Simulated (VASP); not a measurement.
# BeAu: cell size against the level of theory

Aim: relax BeAu at several levels and hold each cell against experiment. The levels: LDA, PBEsol, r2SCAN, r2SCAN + rVV10, SCAN and PBEsol + D3(BJ). The start is a cell from a database of measured crystal structures.

Calculated with VASP 6.6.1; LDA; plane waves and PAW (Be, Au), in the first sound run; inputs show where later runs differ.

The database entry behind the starting cell is an old determination (1947), so it need not match the best structure at ambient conditions.

### Step 1. Starting point

Before any relaxation, the start is as follows. Symmetry: P2_13, No. 198, cubic system. The conventional cell has a = 4.668 Å, b = 4.668 Å, c = 4.668 Å, α = 90.00°, β = 90.00°, γ = 90.00°. Nearest to Be lie 7 Au at 2.47 to 2.53 Å. Nearest to Au lie 7 Be at 2.47 to 2.53 Å. Farther neighbours are not listed.

### Step 2. Relaxation with LDA

Properties are meant for the cell that this level of theory prefers, so cell and atoms are relaxed first (ISIF = 3) until forces and stress are small; EDIFFG sets the threshold. LDA, the lowest rung, knows the local density alone.

Input file INCAR:

```
SYSTEM = BeAu
PREC = Accurate
ENCUT = 520
EDIFF = 1E-06
NELM = 100
ISMEAR = -1
SIGMA = 0.05
LREAL = .FALSE.
ALGO = Normal
GGA = CA
NBANDS = 34
LASPH = .TRUE.
LORBIT = 11
LWAVE = .FALSE.
LCHARG = .FALSE.
KPAR = 8
IBRION = 2
NSW = 60
ISIF = 3
EDIFFG = -0.01
```

Input file POSCAR:

```
BeAu
1.0
    4.6680000000      0.0000000000      0.0000000000
    0.0000000000      4.6680000000      0.0000000000
    0.0000000000      0.0000000000      4.6680000000
Be Au
4 4
Direct
    0.8440000000      0.8440000000      0.8440000000
    0.6560000000      0.1560000000      0.3440000000
    0.3440000000      0.6560000000      0.1560000000
    0.1560000000      0.3440000000      0.6560000000
    0.1500000000      0.1500000000      0.1500000000
    0.3500000000      0.8500000000      0.6500000000
    0.6500000000      0.3500000000      0.8500000000
    0.8500000000      0.6500000000      0.3500000000
```

Input file KPOINTS:

```
Automatic mesh
0
Gamma
5 5 5
0 0 0
```

Potentials, in the order of the species: Be and Au (PBE family, release 64).

On the command line:

```bash
mpirun -np 8 vasp_std
```

Log:

```text
[banner, memory and clock lines left out]
running    8 mpi-ranks, on    1 nodes
 distrk:  each k-point on    1 cores,    8 groups
 distr:  one band on    1 cores,    1 groups

 POSCAR found type information on POSCAR BeAu
 POSCAR found :  2 types and       8 ions
|                                                                             |
|           W    W    AA    RRRRR   N    N  II  N    N   GGGG   !!!           |
|           W    W   A  A   R    R  NN   N  II  NN   N  G    G  !!!           |
|           W    W  A    A  R    R  N N  N  II  N N  N  G       !!!           |
|           W WW W  AAAAAA  RRRRR   N  N N  II  N  N N  G  GGG   !            |
|           WW  WW  A    A  R   R   N   NN  II  N   NN  G    G                |
|           W    W  A    A  R    R  N    N  II  N    N   GGGG   !!!           |
|                                                                             |
|     For optimal performance we recommend to set                             |
|       NCORE = 2 up to number-of-cores-per-socket                            |
|     NCORE specifies how many cores store one orbital (NPAR=cpu/NCORE).      |
|     This setting can greatly improve the performance of VASP for DFT.       |
|     The default, NCORE=1 might be grossly inefficient on modern             |
|     multi-core architectures or massively parallel machines. Do your        |
|     Unfortunately you need to use the default for GW and RPA                |
|     calculations (for HF NCORE is supported but not extensively tested      |
|     yet).                                                                   |
|                                                                             |

|                                                                             |
|               ----> ADVICE to this user running VASP <----                  |
|                                                                             |
|     You enforced a specific xc type in the INCAR file but a different       |
|     [... a line on the potential file left out ...]
|     I HOPE YOU KNOW WHAT YOU ARE DOING!                                     |
|                                                                             |

 LDA part: xc-table for (Slater(with rela. corr.)+CA(PZ))
 , standard interpolation
 POSCAR, INCAR and KPOINTS ok, starting setup
 FFT: planning ... GRIDC
 FFT: planning ... GRID_SOFT
 FFT: planning ... GRID
 WAVECAR not read
 entering main loop
       N       E                     dE             d eps       ncg     rms          rms(c)
DAV:   1     0.274159277028E+03    0.27416E+03   -0.25317E+04   748   0.144E+03
DAV:   2    -0.306994498285E+02   -0.30486E+03   -0.29212E+03   792   0.303E+02
DAV:   3    -0.423955328353E+02   -0.11696E+02   -0.11420E+02   942   0.620E+01
DAV:   4    -0.425955788136E+02   -0.20005E+00   -0.19946E+00   904   0.906E+00
DAV:   5    -0.425992159994E+02   -0.36372E-02   -0.36323E-02   952   0.115E+00    0.227E+01
DAV:   6    -0.366339440556E+02    0.59653E+01   -0.26618E+01   872   0.344E+01    0.108E+01
DAV:   7    -0.365285398951E+02    0.10540E+00   -0.94461E-01   848   0.633E+00    0.569E+00
DAV:   8    -0.364592113938E+02    0.69329E-01   -0.36652E-02   900   0.929E-01    0.679E-01
DAV:   9    -0.364563142917E+02    0.28971E-02   -0.65735E-03   912   0.569E-01    0.145E-01
DAV:  10    -0.364563564856E+02   -0.42194E-04   -0.35665E-04   894   0.104E-01    0.980E-02
DAV:  11    -0.364563340251E+02    0.22460E-04   -0.20126E-05   896   0.309E-02    0.810E-03
DAV:  12    -0.364563338696E+02    0.15548E-06   -0.15650E-06   596   0.649E-03
   1 F= -.36456334E+02 E0= -.36444261E+02  d E =-.364563E+02
 curvature:   0.00 expect dE= 0.000E+00 dE for cont linesearch  0.000E+00
 trial: gam= 0.00000 g(F)=  0.945E-03 g(S)=  0.122E+00 ort = 0.000E+00 (trialstep = 0.100E+01)
 search vector abs. value=  0.123E+00
 bond charge predicted
       N       E                     dE             d eps       ncg     rms          rms(c)
DAV:   1    -0.378858554448E+02   -0.14295E+01   -0.21535E+01   760   0.334E+01    0.716E+00
DAV:   2    -0.364790697300E+02    0.14068E+01   -0.49978E+00   754   0.165E+01    0.220E+00
DAV:   3    -0.364677151301E+02    0.11355E-01   -0.12226E-01   852   0.197E+00    0.136E+00
DAV:   4    -0.364597681938E+02    0.79469E-02   -0.39070E-02   828   0.737E-01    0.130E-01
DAV:   5    -0.364589984289E+02    0.76976E-03   -0.30116E-03   918   0.369E-01    0.103E-01
DAV:   6    -0.364590301760E+02   -0.31747E-04   -0.27694E-04   842   0.922E-02    0.399E-02
DAV:   7    -0.364590163470E+02    0.13829E-04   -0.24359E-05   892   0.237E-02    0.547E-03
DAV:   8    -0.364590170453E+02   -0.69829E-06   -0.67761E-07   584   0.508E-03
   2 F= -.36459017E+02 E0= -.36446546E+02  d E =-.268318E-02
[... from here on, the cycles between the ionic steps are left out ...]
   3 F= -.36488727E+02 E0= -.36476472E+02  d E =-.323933E-01
   4 F= -.36488719E+02 E0= -.36476459E+02  d E =-.323847E-01
   5 F= -.36490359E+02 E0= -.36478078E+02  d E =-.164027E-02
   6 F= -.36493376E+02 E0= -.36481035E+02  d E =-.465701E-02
   7 F= -.36490407E+02 E0= -.36477956E+02  d E =-.168811E-02
   8 F= -.36493784E+02 E0= -.36481417E+02  d E =-.506513E-02
   9 F= -.36493784E+02 E0= -.36481414E+02  d E =-.506503E-02
  10 F= -.36493793E+02 E0= -.36481447E+02  d E =-.917132E-05
  11 F= -.36493889E+02 E0= -.36481531E+02  d E =-.104999E-03
 curvature:  -0.47 expect dE=-0.824E-04 dE for cont linesearch -0.815E-06
 trial: gam= 0.83141 g(F)=  0.693E-04 g(S)=  0.106E-03 ort =-0.206E-04 (trialstep = 0.124E+01)
 search vector abs. value=  0.310E-03
 bond charge predicted
       N       E                     dE             d eps       ncg     rms          rms(c)
DAV:   1    -0.364940195040E+02   -0.13026E-03   -0.59800E-02   752   0.108E+00    0.431E-02
DAV:   2    -0.364940267210E+02   -0.72169E-05   -0.67541E-04   960   0.171E-01    0.188E-02
DAV:   3    -0.364940189862E+02    0.77348E-05   -0.19524E-05   880   0.271E-02    0.105E-02
DAV:   4    -0.364940160640E+02    0.29222E-05   -0.14481E-05   912   0.174E-02    0.255E-03
DAV:   5    -0.364940159626E+02    0.10133E-06   -0.87933E-07   450   0.512E-03
  12 F= -.36494016E+02 E0= -.36481672E+02  d E =-.127333E-03
 trial-energy change:   -0.000127  1 .order   -0.000131   -0.000196   -0.000067
 step:   2.1940(harm=  1.8755)  dis= 0.00187  next Energy=   -36.494040 (dE=-0.151E-03)
 reached required accuracy - stopping structural energy minimisation
```

Elapsed: 70 s, on 8 MPI ranks of AMD EPYC 7R43, shared host; peak memory 1.6 GiB.

The logs omit lines about the potential files and the build; timing stands in the text.

OUTCAR, selected parts (step 2):

```text
ion  position               nearest neighbor table
   1  0.844  0.844  0.844-   5 2.47   6 2.48   7 2.48   8 2.48   7 2.53   8 2.53   6 2.53
   2  0.656  0.156  0.344-   6 2.47   5 2.48   7 2.48   8 2.48   7 2.53   8 2.53   5 2.53
   3  0.344  0.656  0.156-   7 2.47   6 2.48   5 2.48   8 2.48   8 2.53   6 2.53   5 2.53
   4  0.156  0.344  0.656-   8 2.47   6 2.48   7 2.48   5 2.48   6 2.53   5 2.53   7 2.53
   5  0.150  0.150  0.150-   1 2.47   2 2.48   3 2.48   4 2.48   3 2.53   4 2.53   2 2.53   6 2.88
                             7 2.88   8 2.88   6 2.88   8 2.88   7 2.88
   6  0.350  0.850  0.650-   2 2.47   1 2.48   3 2.48   4 2.48   3 2.53   4 2.53   1 2.53   8 2.88
                             5 2.88   5 2.88   7 2.88   7 2.88   8 2.88
   7  0.650  0.350  0.850-   3 2.47   2 2.48   1 2.48   4 2.48   4 2.53   2 2.53   1 2.53   8 2.88
                             5 2.88   8 2.88   6 2.88   6 2.88   5 2.88
   8  0.850  0.650  0.350-   4 2.47   2 2.48   3 2.48   1 2.48   2 2.53   1 2.53   3 2.53   7 2.88
                             5 2.88   7 2.88   5 2.88   6 2.88   6 2.88

  LATTYP: Found a simple cubic cell.
 ALAT       =     4.6680000000

 Subroutine GETGRP returns: Found 12 space group operations
 (whereof  3 operations were pure point group operations)

The static configuration has the point symmetry C_3 .
 The point group associated with its full space group is T   .

 Found     11 irreducible k-points:

   k-points           NKPTS =     11   k-points in BZ     NKDIM =     11   number of bands    NBANDS=     34

   dimension x,y,z NGX =    36 NGY =   36 NGZ =   36
   dimension x,y,z NGXF=    72 NGYF=   72 NGZF=   72

   ENCUT  =  520.0 eV  38.22 Ry    6.18 a.u.   8.68  8.68  8.68*2*pi/ulx,y,z

   NELECT =      52.0000    total number of electrons

 k-points in reciprocal lattice and weights: Automatic mesh
   0.00000000  0.00000000  0.00000000       0.008
   0.20000000  0.00000000  0.00000000       0.048
   0.40000000  0.00000000  0.00000000       0.048
   0.20000000  0.20000000  0.00000000       0.096
   0.40000000  0.20000000  0.00000000       0.096
  -0.20000000  0.40000000  0.00000000       0.096
   0.40000000  0.40000000  0.00000000       0.096
   0.20000000  0.20000000  0.20000000       0.064
   0.40000000  0.20000000  0.20000000       0.192
   0.40000000  0.40000000  0.20000000       0.192
   0.40000000  0.40000000  0.40000000       0.064

 average (electrostatic) potential at core
       1 -31.0639       2 -31.0639       3 -31.0639       4 -31.0639       5 -65.3874
       6 -65.3874       7 -65.3874       8 -65.3874

 E-fermi :   9.1254

 k-point     1 :       0.0000    0.0000    0.0000
  band No.  band energies     occupation
    ...
     23       6.7976      2.00000
     24       6.7976      2.00000
     25       8.7836      1.99785
     26       8.7836      1.99785
     27       8.7836      1.99785
     28      13.5886      0.00000
     29      13.5886      0.00000
     30      13.9172      0.00000
     31      13.9172      0.00000
     32      13.9172      0.00000
    ...

 k-point     2 :       0.2000    0.0000    0.0000
  band No.  band energies     occupation
    ...
     22       5.7636      2.00000
     23       6.8547      2.00000
     24       7.4984      2.00000
     25       8.3607      2.00000
     26       8.5929      1.99995
     27      10.5076      0.00000
     28      12.4173      0.00000
     29      12.4893      0.00000
     30      12.7519      0.00000
     31      13.2935      0.00000
    ...

 k-point     3 :       0.4000    0.0000    0.0000
  band No.  band energies     occupation
    ...
     22       5.7886      2.00000
     23       7.2273      2.00000
     24       7.2550      2.00000
     25       8.4168      2.00000
     26       8.9102      1.97332
     27      10.0906      0.00000
     28      10.8694      0.00000
     29      12.2162      0.00000
     30      12.2987      0.00000
     31      14.3916      0.00000
    ...

  Total       -0.0417892     -0.0417892     -0.0417892      0.0000000      0.0000000      0.0000000
  in kB       -0.6749714     -0.6749714     -0.6749714      0.0000000      0.0000000      0.0000000
  external PRESSURE =      -0.6749714 kB  Pullay stress =       0.0000000 kB

  energy-cutoff  :      520.00
  volume of cell :       99.19
      direct lattice vectors                 reciprocal lattice vectors
     4.629098601 -0.000000000  0.000000000     0.216024779  0.000000000  0.000000000
    -0.000000000  4.629098601  0.000000000     0.000000000  0.216024779  0.000000000
    -0.000000000 -0.000000000  4.629098601    -0.000000000 -0.000000000  0.216024779

 POSITION                                       TOTAL-FORCE (eV/Angst)
 -----------------------------------------------------------------------------------
      3.91395      3.91395      3.91395        -0.003081     -0.003081     -0.003081
      3.02970      0.71515      1.59940         0.003081      0.003081     -0.003081
      1.59940      3.02970      0.71515        -0.003081      0.003081      0.003081
      0.71515      1.59940      3.02970         0.003081     -0.003081      0.003081
      0.70881      0.70881      0.70881         0.001594      0.001594      0.001594
      1.60574      3.92029      3.02336        -0.001594     -0.001594      0.001594
      3.02336      1.60574      3.92029         0.001594     -0.001594     -0.001594
      3.92029      3.02336      1.60574        -0.001594      0.001594     -0.001594
 -----------------------------------------------------------------------------------
    total drift:                               -0.000000     -0.000000     -0.000000

  FREE ENERGIE OF THE ION-ELECTRON SYSTEM (eV)
  ---------------------------------------------------
  free  energy   TOTEN  =       -36.4940159626 eV

  energy  without entropy=      -36.4693278781  energy(sigma->0) =      -36.48167192

 reached required accuracy - stopping structural energy minimisation

 total charge
# of ion       s       p       d       tot
------------------------------------------
    1        0.364   0.566   0.000   0.930
    2        0.364   0.566   0.000   0.930
    3        0.364   0.566   0.000   0.930
    4        0.364   0.566   0.000   0.930
    5        0.657   0.586   8.637   9.880
    6        0.657   0.586   8.637   9.880
    7        0.657   0.586   8.637   9.880
    8        0.657   0.586   8.637   9.880
--------------------------------------------------
tot          4.086   4.605  34.547  43.238

[... 3 further parts left out ...]
```

The k-mesh is coarse for a metal. The PAW data sets were made with PBE, though LDA sets exist; this is a small mismatch. The run keeps the 12 symmetry operations of its start, so it cannot find a distortion of lower symmetry.

Relaxation path:

```csv
step,energy less that of the first step (eV),largest force (eV/Å),pressure (GPa),volume (Å³)
1,0.0000,0.0542,-4.09,101.72
2,-0.0027,0.1161,4.39,97.01
3,-0.0324,0.0845,0.02,99.27
4,-0.0324,0.0853,0.08,99.22
5,-0.0340,0.0730,0.11,99.20
6,-0.0370,0.0345,0.12,99.13
7,-0.0341,0.0785,0.20,99.00
8,-0.0374,0.0193,0.12,99.10
9,-0.0374,0.0210,0.13,99.09
10,-0.0375,0.0128,-0.31,99.34
11,-0.0376,0.0168,-0.12,99.22
12,-0.0377,0.0053,-0.07,99.19
```

```csv
"conventional cell, symmetrised",before,after,change
a (Å),4.668,4.629,-0.8 %
b (Å),4.668,4.629,-0.8 %
c (Å),4.668,4.629,-0.8 %
volume (Å³/atom),12.71,12.40,-2.5 %
```

The atoms that moved most (Å, as changes of fractional coordinates times the final cell):

```csv
atom,dx,dy,dz,length
Au5,0.014,0.014,0.014,0.025
Au6,-0.014,-0.014,0.014,0.025
Au7,0.014,-0.014,-0.014,0.025
Au8,-0.014,0.014,-0.014,0.025
Be2,-0.007,-0.007,0.007,0.012
Be3,0.007,-0.007,-0.007,0.012
Be4,-0.007,0.007,-0.007,0.012
Be1,0.007,0.007,0.007,0.012
```

The relaxed structure:

```xyz
8
Lattice="4.6291 0.0000 0.0000 0.0000 4.6291 0.0000 0.0000 0.0000 4.6291" Properties=species:S:1:pos:R:3 pbc="T T T"
Be    3.9140    3.9140    3.9140
Be    3.0297    0.7151    1.5994
Be    1.5994    3.0297    0.7151
Be    0.7151    1.5994    3.0297
Au    0.7088    0.7088    0.7088
Au    1.6057    3.9203    3.0234
Au    3.0234    1.6057    3.9203
Au    3.9203    3.0234    1.6057
```

This step gave:

```
electrons                       : 52
bands                           : 34
irreducible k-points            : 11
symmetry operations             : 12
free energy (TOTEN)             : -36.49 eV
energy at zero smearing         : -36.48 eV
Fermi energy                    : 9.125 eV
pressure                        : -0.06750 GPa
metallic                        : yes
SCF cycles over all ionic steps : 76
```

It ends with a largest force of 0.005 eV/Å and a pressure of -0.07 GPa. The volume lies -2.5 % from that of the database's start, which holds the thermal and zero-point expansion of its experiment. The conventional cell has a = 4.629 Å.

(Part 1 of 3 ends here.)

[Lines on the potential files, build, host, timing and source positions are cut from VASP's logs without a mark.]

[Logs are printed without paths, hosts, clocks, repeated set-up lines and the standing remarks that a program may print on its own settings, such as how far it seeks lower states.]

[Hosts, paths, dates, database ids (printed as entryN), source tags and the programs' standing remarks are cut or masked in the printed files.]

[A measured line is paired with the nearest computed mode of its activity, which favours agreement.]

[In band tables of VASP the shares of atoms and orbitals are scaled to a sum of 1 inside the atoms' spheres.]
